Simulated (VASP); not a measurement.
# SiC2N4 (Pn-3m) in VASP: further runs

Runs on SiC2N4. Level: r2SCAN. Tasks: single point.

Program: VASP 6.6.1. These are calculated values, not measurements. Logs are shortened: lines on timing, memory, paths and dates and some standing lists are left out, and cuts for length are marked.

### Step 1. The cell of the first run

It takes space group Pn-3m (No. 224, cubic). Conventional cell: a = 6.364 Å, b = 6.364 Å, c = 6.364 Å, α = 90.00°, β = 90.00°, γ = 90.00°. Si (site symmetry -43m) has 4 N at 1.59 Å within 2.1 Å. C (site symmetry -3m) has 2 N at 1.17 Å within 1.6 Å. Within 1.6 Å of N (site symmetry 3m) lie 1 C at 1.17 Å and 1 Si at 1.59 Å.

### Step 2. Single point, r2SCAN (18.41 Å³/atom)

POSCAR

```
SiC2N4
1.0
    6.3642031817      0.0000000000      0.0000000000
    0.0000000000      6.3642031817      0.0000000000
    0.0000000000      0.0000000000      6.3642031817
Si C N
2 4 8
Direct
    0.5000000000      0.5000000000      0.5000000000
    0.0000000000      0.0000000000      0.0000000000
    0.7500000000      0.2500000000      0.2500000000
    0.2500000000      0.2500000000      0.7500000000
    0.7500000000      0.7500000000      0.7500000000
    0.2500000000      0.7500000000      0.2500000000
    0.1442508568      0.8557491432      0.1442508568
    0.6442508568      0.6442508568      0.6442508568
    0.8557491432      0.8557491432      0.8557491432
    0.3557491432      0.6442508568      0.3557491432
    0.3557491432      0.3557491432      0.6442508568
    0.6442508568      0.3557491432      0.3557491432
    0.1442508568      0.1442508568      0.8557491432
    0.8557491432      0.1442508568      0.1442508568
```

INCAR.step1

```
SYSTEM = SiC2N4
PREC = Accurate
ENCUT = 520
ISMEAR = 0
SIGMA = 0.02
LREAL = .False.
LASPH = .True.
NELM = 100
NBANDS = 45
GGA = PE
ALGO = Normal
EDIFF = 1E-4
LWAVE = .True.
LCHARG = .False.
```

INCAR.step2

```
SYSTEM = SiC2N4
PREC = Accurate
ENCUT = 520
EDIFF = 1E-6
ISMEAR = 0
SIGMA = 0.02
LREAL = .False.
LASPH = .True.
NELM = 100
ALGO = Normal
ISIF = 2
LWAVE = .False.
LCHARG = .False.
METAGGA = R2SCAN
LMIXTAU = .True.
NBANDS = 45
ISTART = 1
```

KPOINTS

```
Automatic mesh
0
Gamma
  4 4 4
  0 0 0
```

Potentials or basis: VASP PAW PBE potentials, release 64 (Si, C, N).

Run with:

```console
cat potpaw_PBE.64/Si/POTCAR potpaw_PBE.64/C/POTCAR potpaw_PBE.64/N/POTCAR > POTCAR
cp INCAR.step1 INCAR
mpirun -np 1 vasp_std > vasp.out
cp INCAR.step2 INCAR
mpirun -np 1 vasp_std > vasp.out
```

OUTCAR:

```text
SYSTEM = SiC2N4
   PREC = Accurate
   ENCUT = 520
   EDIFF = 1E-6
   ISMEAR = 0
   LREAL = .False.
   LASPH = .True.
   NELM = 100
   ISIF = 2
   METAGGA = R2SCAN
   ISTART = 1

 ion  position               nearest neighbor table
   1  0.500  0.500  0.500-   8 1.59  10 1.59  11 1.59  12 1.59
   2  0.000  0.000  0.000-   7 1.59   9 1.59  13 1.59  14 1.59
   3  0.750  0.250  0.250-  12 1.17  14 1.17
   4  0.250  0.250  0.750-  11 1.17  13 1.17
   5  0.750  0.750  0.750-   8 1.17   9 1.17
   6  0.250  0.750  0.250-   7 1.17  10 1.17
   7  0.144  0.856  0.144-   6 1.17   2 1.59
   8  0.644  0.644  0.644-   5 1.17   1 1.59
   9  0.856  0.856  0.856-   5 1.17   2 1.59
  10  0.356  0.644  0.356-   6 1.17   1 1.59
  11  0.356  0.356  0.644-   4 1.17   1 1.59
  12  0.644  0.356  0.356-   3 1.17   1 1.59
  13  0.144  0.144  0.856-   4 1.17   2 1.59
  14  0.856  0.144  0.144-   3 1.17   2 1.59

  LATTYP: Found a simple cubic cell.
 ALAT       =     6.3642031817

  Lattice vectors:

 A1 = (   6.3642031817,   0.0000000000,   0.0000000000)
 A2 = (   0.0000000000,   6.3642031817,   0.0000000000)
 A3 = (   0.0000000000,   0.0000000000,   6.3642031817)

Analysis of symmetry for initial positions (statically):
=====================================================================
 Subroutine PRICEL returns:
 Original cell was already a primitive cell.

 Routine SETGRP: Setting up the symmetry group for a
 simple cubic supercell.

 Subroutine GETGRP returns: Found 48 space group operations
 (whereof 24 operations were pure point group operations)
 out of a pool of 48 trial point group operations.

The static configuration has the point symmetry T_d .
 The point group associated with its full space group is O_h .

Analysis of symmetry for dynamics (positions and initial velocities):
=====================================================================
 Subroutine PRICEL returns:
 Original cell was already a primitive cell.

 Routine SETGRP: Setting up the symmetry group for a
 simple cubic supercell.

 Subroutine GETGRP returns: Found 48 space group operations
 (whereof 24 operations were pure point group operations)
 out of a pool of 48 trial point group operations.

The dynamic configuration has the point symmetry T_d .
 The point group associated with its full space group is O_h .

 Subroutine INISYM returns: Found 48 space group operations
 (whereof 24 operations are pure point group operations),
 and found     1 'primitive' translations

----------------------------------------------------------------------------------------

                                     Primitive cell

  volume of cell :     257.7698

  direct lattice vectors                    reciprocal lattice vectors
     6.364203182  0.000000000  0.000000000     0.157128861  0.000000000  0.000000000
     0.000000000  6.364203182  0.000000000     0.000000000  0.157128861  0.000000000
     0.000000000  0.000000000  6.364203182     0.000000000  0.000000000  0.157128861

  length of vectors
     6.364203182  6.364203182  6.364203182     0.157128861  0.157128861  0.157128861

  position of ions in fractional coordinates (direct lattice)
     0.500000000  0.500000000  0.500000000
     0.000000000  0.000000000  0.000000000
     0.750000000  0.250000000  0.250000000
     0.250000000  0.250000000  0.750000000
     0.750000000  0.750000000  0.750000000
     0.250000000  0.750000000  0.250000000
     0.144250857  0.855749143  0.144250857
     0.644250857  0.644250857  0.644250857
     0.855749143  0.855749143  0.855749143
     0.355749143  0.644250857  0.355749143
     0.355749143  0.355749143  0.644250857
     0.644250857  0.355749143  0.355749143
     0.144250857  0.144250857  0.855749143
     0.855749143  0.144250857  0.144250857

  ion indices of the primitive-cell ions
   primitive index   ion index
                 1           1
                 2           2
                 3           3
                 4           4
                 5           5
                 6           6
                 7           7
                 8           8
                 9           9
                10          10
                11          11
                12          12
                13          13
                14          14

----------------------------------------------------------------------------------------

 KPOINTS: Automatic mesh

Automatic generation of k-mesh.
 Grid dimensions read from file:
 generate k-points for:    4    4    4

 Generating k-lattice:

  Cartesian coordinates                     Fractional coordinates (reciprocal lattice)
     0.039282215  0.000000000  0.000000000     0.250000000  0.000000000  0.000000000
     0.000000000  0.039282215  0.000000000     0.000000000  0.250000000  0.000000000
     0.000000000  0.000000000  0.039282215     0.000000000  0.000000000  0.250000000

  Length of vectors
     0.039282215  0.039282215  0.039282215

  Shift w.r.t. Gamma in fractional coordinates (k-lattice)
     0.000000000  0.000000000  0.000000000

 Subroutine IBZKPT returns following result:
 ===========================================

 Found     10 irreducible k-points:

 Following reciprocal coordinates:
            Coordinates               Weight
  0.000000  0.000000  0.000000      1.000000
  0.250000  0.000000  0.000000      6.000000
  0.500000  0.000000  0.000000      3.000000
  0.250000  0.250000  0.000000     12.000000
  0.500000  0.250000  0.000000     12.000000
  0.500000  0.500000  0.000000      3.000000
  0.250000  0.250000  0.250000      8.000000
  0.500000  0.250000  0.250000     12.000000
  0.500000  0.500000  0.250000      6.000000
  0.500000  0.500000  0.500000      1.000000
   k-points           NKPTS =     10   k-points in BZ     NKDIM =     10   number of bands    NBANDS=     45
   number of dos      NEDOS =    301   number of ions     NIONS =     14
   total plane-waves  NPLWV = 110592
   dimension x,y,z NGX =    48 NGY =   48 NGZ =   48
   dimension x,y,z NGXF=    96 NGYF=   96 NGZF=   96
   ions per type =               2   4   8
   NGX,Y,Z   is equivalent  to a cutoff of  12.54, 12.54, 12.54 a.u.
   NGXF,Y,Z  is equivalent  to a cutoff of  25.08, 25.08, 25.08 a.u.
 SYSTEM =  SiC2N4
   PREC   = accura    normal or accurate (medium, high low for compatibility)
   ISTART =      1    job   : 0-new  1-cont  2-samecut
   ICHARG =      0    charge: 1-file 2-atom 10-const
   ISPIN  =      1    spin polarized calculation?
   LNONCOLLINEAR =      F non collinear calculations
   LSORBIT =      F    spin-orbit coupling
   LASPH  =      T    aspherical Exc in radial PAW
   ENCUT  =  520.0 eV  38.22 Ry    6.18 a.u.  11.83 11.83 11.83*2*pi/ulx,y,z
   NELM   =    100;   NELMIN=  2; NELMDL=  0     # of ELM steps
   EDIFF  = 0.1E-05   stopping-criterion for ELM
   LREAL  =      F    real-space projection
   EDIFFG = 0.1E-04   stopping-criterion for IOM
   NSW    =      0    number of steps for IOM
   IBRION =     -1    ionic relax: 0-MD 1-quasi-New 2-CG
   NFREE  =      0    steps in history (QN), initial steepest desc. (CG)
   ISIF   =      2    stress and relaxation
   ISYM   =      2    0-nonsym 1-usesym 2-fastsym
   POTIM  = 0.5000    time-step for ionic-motion
   TEBEG  =    0.0;   TEEND  =   0.0 temperature during run
   PSTRESS=    0.0 pullay stress
   NELECT =      64.0000    total number of electrons
   NUPDOWN=      -1.0000    fix difference up-down
   EMIN   =  10.00;   EMAX   =-10.00  energy-range for DOS
   EFERMI =   0.00;   METHOD = LEGACY
   ISMEAR =     0;   SIGMA  =   0.02  broadening in eV -4-tet -1-fermi 0-gaus
   EFERMI_NEDOS =   21; number of points for ismear=-14 and -15
   IALGO  =     38    algorithm
   IMIX   =      4    mixing-type and parameters
     AMIX     =   0.40;   BMIX     =  1.00
     AMIX_MAG =   1.60;   BMIX_MAG =  1.00
  volume/ion in A,a.u.               =      18.41       124.25
  Fermi-wavevector in a.u.,A,eV,Ry     =   1.028942  1.944418 14.404775  1.058721
  Thomas-Fermi vector in A             =   2.162964
   LORBIT       =      0    0 simple, 1 ext, 2 COOP (PROOUT), +10 PAW based schemes
   METAGGA = R2SCAN    functional components
   LHFCALC =     F    Hartree Fock is set to
   AEXX    =    0.0000 exact exchange contribution
   IVDW    =     0    specifies the selected vdW correction
   LEPSILON=     F    determine dielectric tensor
   LRPA    =     F    only Hartree local field effects (RPA)
 non-spin polarized calculation
 Gauss-broadening in eV      SIGMA  =   0.02
  energy-cutoff  :      520.00
  volume of cell :      257.77
 maximum number of plane-waves:      6979
 NGX is ok and might be reduce to    48
   NGX = 23   NGY = 23   NGZ = 23

 number of electron      63.9999980 magnetization

 Free energy of the ion-electron system (eV)
  ---------------------------------------------------
  ext. energy  EPLUGINS =         0.00000000
  ---------------------------------------------------
  free energy    TOTEN  =      -131.83983935 eV

  energy without entropy =     -131.83983935  energy(sigma->0) =     -131.83983935

 E-fermi :  -1.1097     XC(G=0):  -7.1031

 val. band max:       -1.2482261259   @ k =   0.0000   0.0000   0.0000
 cond. band min:       3.5320049379   @ k =   0.0000   0.0000   0.0000
 fundamental gap:      4.7802310638
 Fermi energy:        -1.1096578768

 k-point     1 :       0.0000    0.0000    0.0000
  band No.  band energies     occupation
      1     -21.3011      2.00000
      2     -20.7841      2.00000
      3     -20.7841      2.00000
      4     -20.7841      2.00000
      5     -19.7666      2.00000
      6     -18.8418      2.00000
[... 36 lines left out ...]
     43       7.5878      0.00000
     44       7.5878      0.00000
[... 381 lines left out ...]
      3     -20.7906      2.00000
      4     -20.7906      2.00000
      5     -19.7718      2.00000
      6     -18.8411      2.00000
[... 36 lines left out ...]
     43       6.7311      0.00000
     44       7.2837      0.00000
 [bands above 44 left out]

------------------------ aborting loop because EDIFF is reached ----------------------------------------

  FORCE on cell =-STRESS in cart. coord.  units (eV):
  Direction    XX          YY          ZZ          XY          YZ          ZX
  --------------------------------------------------------------------------------------
  -------------------------------------------------------------------------------------
  Total       30.0442309     30.0442309     30.0442309     -0.0000000      0.0000000      0.0000000
  in kB      186.7409499    186.7409499    186.7409499     -0.0000000      0.0000000      0.0000000
  external PRESSURE =     186.7409499 kB  Pullay stress =       0.0000000 kB

 VOLUME and BASIS-vectors are now :
 -----------------------------------------------------------------------------
  energy-cutoff  :      520.00
  volume of cell :      257.77
      direct lattice vectors                 reciprocal lattice vectors
     6.364203182  0.000000000  0.000000000     0.157128861  0.000000000  0.000000000
     0.000000000  6.364203182  0.000000000     0.000000000  0.157128861  0.000000000
     0.000000000  0.000000000  6.364203182     0.000000000  0.000000000  0.157128861

 POSITION                                       TOTAL-FORCE (eV/Angst)
 -----------------------------------------------------------------------------------
      3.18210      3.18210      3.18210        -0.000000     -0.000000      0.000000
      0.00000      0.00000      0.00000        -0.000000     -0.000000      0.000000
      4.77315      1.59105      1.59105        -0.000000     -0.000000      0.000000
      1.59105      1.59105      4.77315        -0.000000     -0.000000      0.000000
      4.77315      4.77315      4.77315        -0.000000     -0.000000      0.000000
      1.59105      4.77315      1.59105        -0.000000     -0.000000      0.000000
      0.91804      5.44616      0.91804        -0.245876      0.245876     -0.245876
      4.10014      4.10014      4.10014        -0.245876     -0.245876     -0.245876
      5.44616      5.44616      5.44616         0.245876      0.245876      0.245876
      2.26406      4.10014      2.26406         0.245876     -0.245876      0.245876
      2.26406      2.26406      4.10014         0.245876      0.245876     -0.245876
      4.10014      2.26406      2.26406        -0.245876      0.245876      0.245876
      0.91804      0.91804      5.44616        -0.245876     -0.245876      0.245876
      5.44616      0.91804      0.91804         0.245876     -0.245876     -0.245876
 -----------------------------------------------------------------------------------
    total drift:                               -0.000000     -0.000000     -0.000000

  FREE ENERGIE OF THE ION-ELECTRON SYSTEM (eV)
  ---------------------------------------------------
  free  energy   TOTEN  =      -131.8398393546 eV

  energy  without entropy=     -131.8398393546  energy(sigma->0) =     -131.83983935
```

It took 3.2 min on 1 thread of Intel Xeon 6975P-C (Granite Rapids), shared host; peak memory 0.41 GiB.

Results:

| Quantity | Value |
| --- | --- |
| Free energy | -131.8398 eV |
| Pressure | 18.7 GPa |
| Largest force | 0.426 eV/Å |
| Band gap on the k mesh | 4.78 eV |

Forces on the atoms (eV/Å):
```
Si   0.000  0.000  0.000
Si   0.000  0.000  0.000
C    0.000  0.000  0.000
C    0.000  0.000  0.000
C    0.000  0.000  0.000
C    0.000  0.000  0.000
N   -0.246  0.246 -0.246
N   -0.246 -0.246 -0.246
N    0.246  0.246  0.246
N    0.246 -0.246  0.246
N    0.246  0.246 -0.246
N   -0.246  0.246  0.246
N   -0.246 -0.246  0.246
N    0.246 -0.246 -0.246
```

Caveat: the cell stands under pressure; the PAW data sets were made with another functional, which shifts forces and pressure a little. A k mesh can miss the band edges.

### Step 3. Single point, r2SCAN (19.04 Å³/atom)

This run uses another cell than the first one, of 19.04 Å³/atom.

POSCAR

```
SiC2N4
1.0
    6.4357170683      0.0000000000      0.0000000000
    0.0000000000      6.4357170683      0.0000000000
    0.0000000000      0.0000000000      6.4357170683
Si C N
2 4 8
Direct
    0.5000000000      0.5000000000      0.5000000000
    0.0000000000      0.0000000000      0.0000000000
    0.7500000000      0.2500000000      0.2500000000
    0.2500000000      0.2500000000      0.7500000000
    0.7500000000      0.7500000000      0.7500000000
    0.2500000000      0.7500000000      0.2500000000
    0.1445892797      0.8554107203      0.1445892797
    0.6445892797      0.6445892797      0.6445892797
    0.8554107203      0.8554107203      0.8554107203
    0.3554107203      0.6445892797      0.3554107203
    0.3554107203      0.3554107203      0.6445892797
    0.6445892797      0.3554107203      0.3554107203
    0.1445892797      0.1445892797      0.8554107203
    0.8554107203      0.1445892797      0.1445892797
```

INCAR.step1

```
SYSTEM = SiC2N4
ALGO     = Normal         ! electronic algorithm
EDIFF    = 1E-4           ! SCF threshold, eV
ENCUT    = 520            ! plane-wave cutoff, eV
GGA      = PE             ! functional
ISMEAR   = 0              ! smearing method
LASPH    = .TRUE.         ! aspherical terms in the spheres
LCHARG   = .FALSE.        ! write CHGCAR
LREAL    = .FALSE.        ! projectors in reciprocal space
LWAVE    = .TRUE.         ! write WAVECAR
NBANDS   = 45             ! bands
NELM     = 80             ! most SCF steps
PREC     = Accurate       ! precision mode
SIGMA    = 0.02           ! smearing width, eV
```

INCAR.step2

```
SYSTEM = SiC2N4
ALGO     = Normal         ! electronic algorithm
EDIFF    = 1E-7           ! SCF threshold, eV
ENCUT    = 520            ! plane-wave cutoff, eV
ISIF     = 2              ! what is computed and relaxed
ISMEAR   = 0              ! smearing method
ISTART   = 1            
LASPH    = .TRUE.         ! aspherical terms in the spheres
LCHARG   = .FALSE.        ! write CHGCAR
LMIXTAU  = .TRUE.       
LREAL    = .FALSE.        ! projectors in reciprocal space
LWAVE    = .FALSE.        ! write WAVECAR
METAGGA  = R2SCAN         ! meta-GGA
NBANDS   = 45             ! bands
NELM     = 80             ! most SCF steps
PREC     = Accurate       ! precision mode
SIGMA    = 0.02           ! smearing width, eV
```

KPOINTS

```
k-points
0
G
  4 4 4
  0 0 0
```

Potentials or basis: VASP PAW PBE potentials, release 64 (Si, C, N).

Run with:

```console
cat potpaw_PBE.64/Si/POTCAR potpaw_PBE.64/C/POTCAR potpaw_PBE.64/N/POTCAR > POTCAR
cp INCAR.step1 INCAR
mpirun -np 1 vasp_std > vasp.out
cp INCAR.step2 INCAR
mpirun -np 1 vasp_std > vasp.out
```

Run time: 3.3 min. Hardware: 1 thread of Intel Xeon 6975P-C (Granite Rapids), shared host; peak memory 0.41 GiB.

Results (log left out):

```yaml
Free_energy: -132.7044 eV
Pressure: 13.0 GPa
Largest_force: 0.379 eV/Å
Band_gap_on_the_k_mesh: 4.83 eV
```

Forces on the atoms (eV/Å):
```
Si   0.000  0.000  0.000
Si   0.000  0.000  0.000
C    0.000  0.000  0.000
C    0.000  0.000  0.000
C    0.000  0.000  0.000
C    0.000  0.000  0.000
N   -0.219  0.219 -0.219
N   -0.219 -0.219 -0.219
N    0.219  0.219  0.219
N    0.219 -0.219  0.219
N    0.219  0.219 -0.219
N   -0.219  0.219  0.219
N   -0.219 -0.219  0.219
N    0.219 -0.219 -0.219
```

Levels at points of the mesh, in eV from the valence-band top:
```
           k point  band 30  band 31  band 32  band 33  band 34  band 35
(0.00, 0.00, 0.00)     0.00     0.00     0.00     4.83     5.20     5.20
(0.50, 0.00, 0.00)    -0.93    -0.55    -0.55     5.50     5.50     5.90
(0.50, 0.50, 0.00)    -0.96    -0.57    -0.57     5.59     5.59     5.76
(0.50, 0.50, 0.50)    -0.03    -0.03    -0.03     5.06     5.06     5.06
```

Caveat: the cell stands under pressure; the PAW data sets were made with another functional, which shifts forces and pressure a little. A k mesh can miss the band edges.

(Part 1 of 2 ends here.)
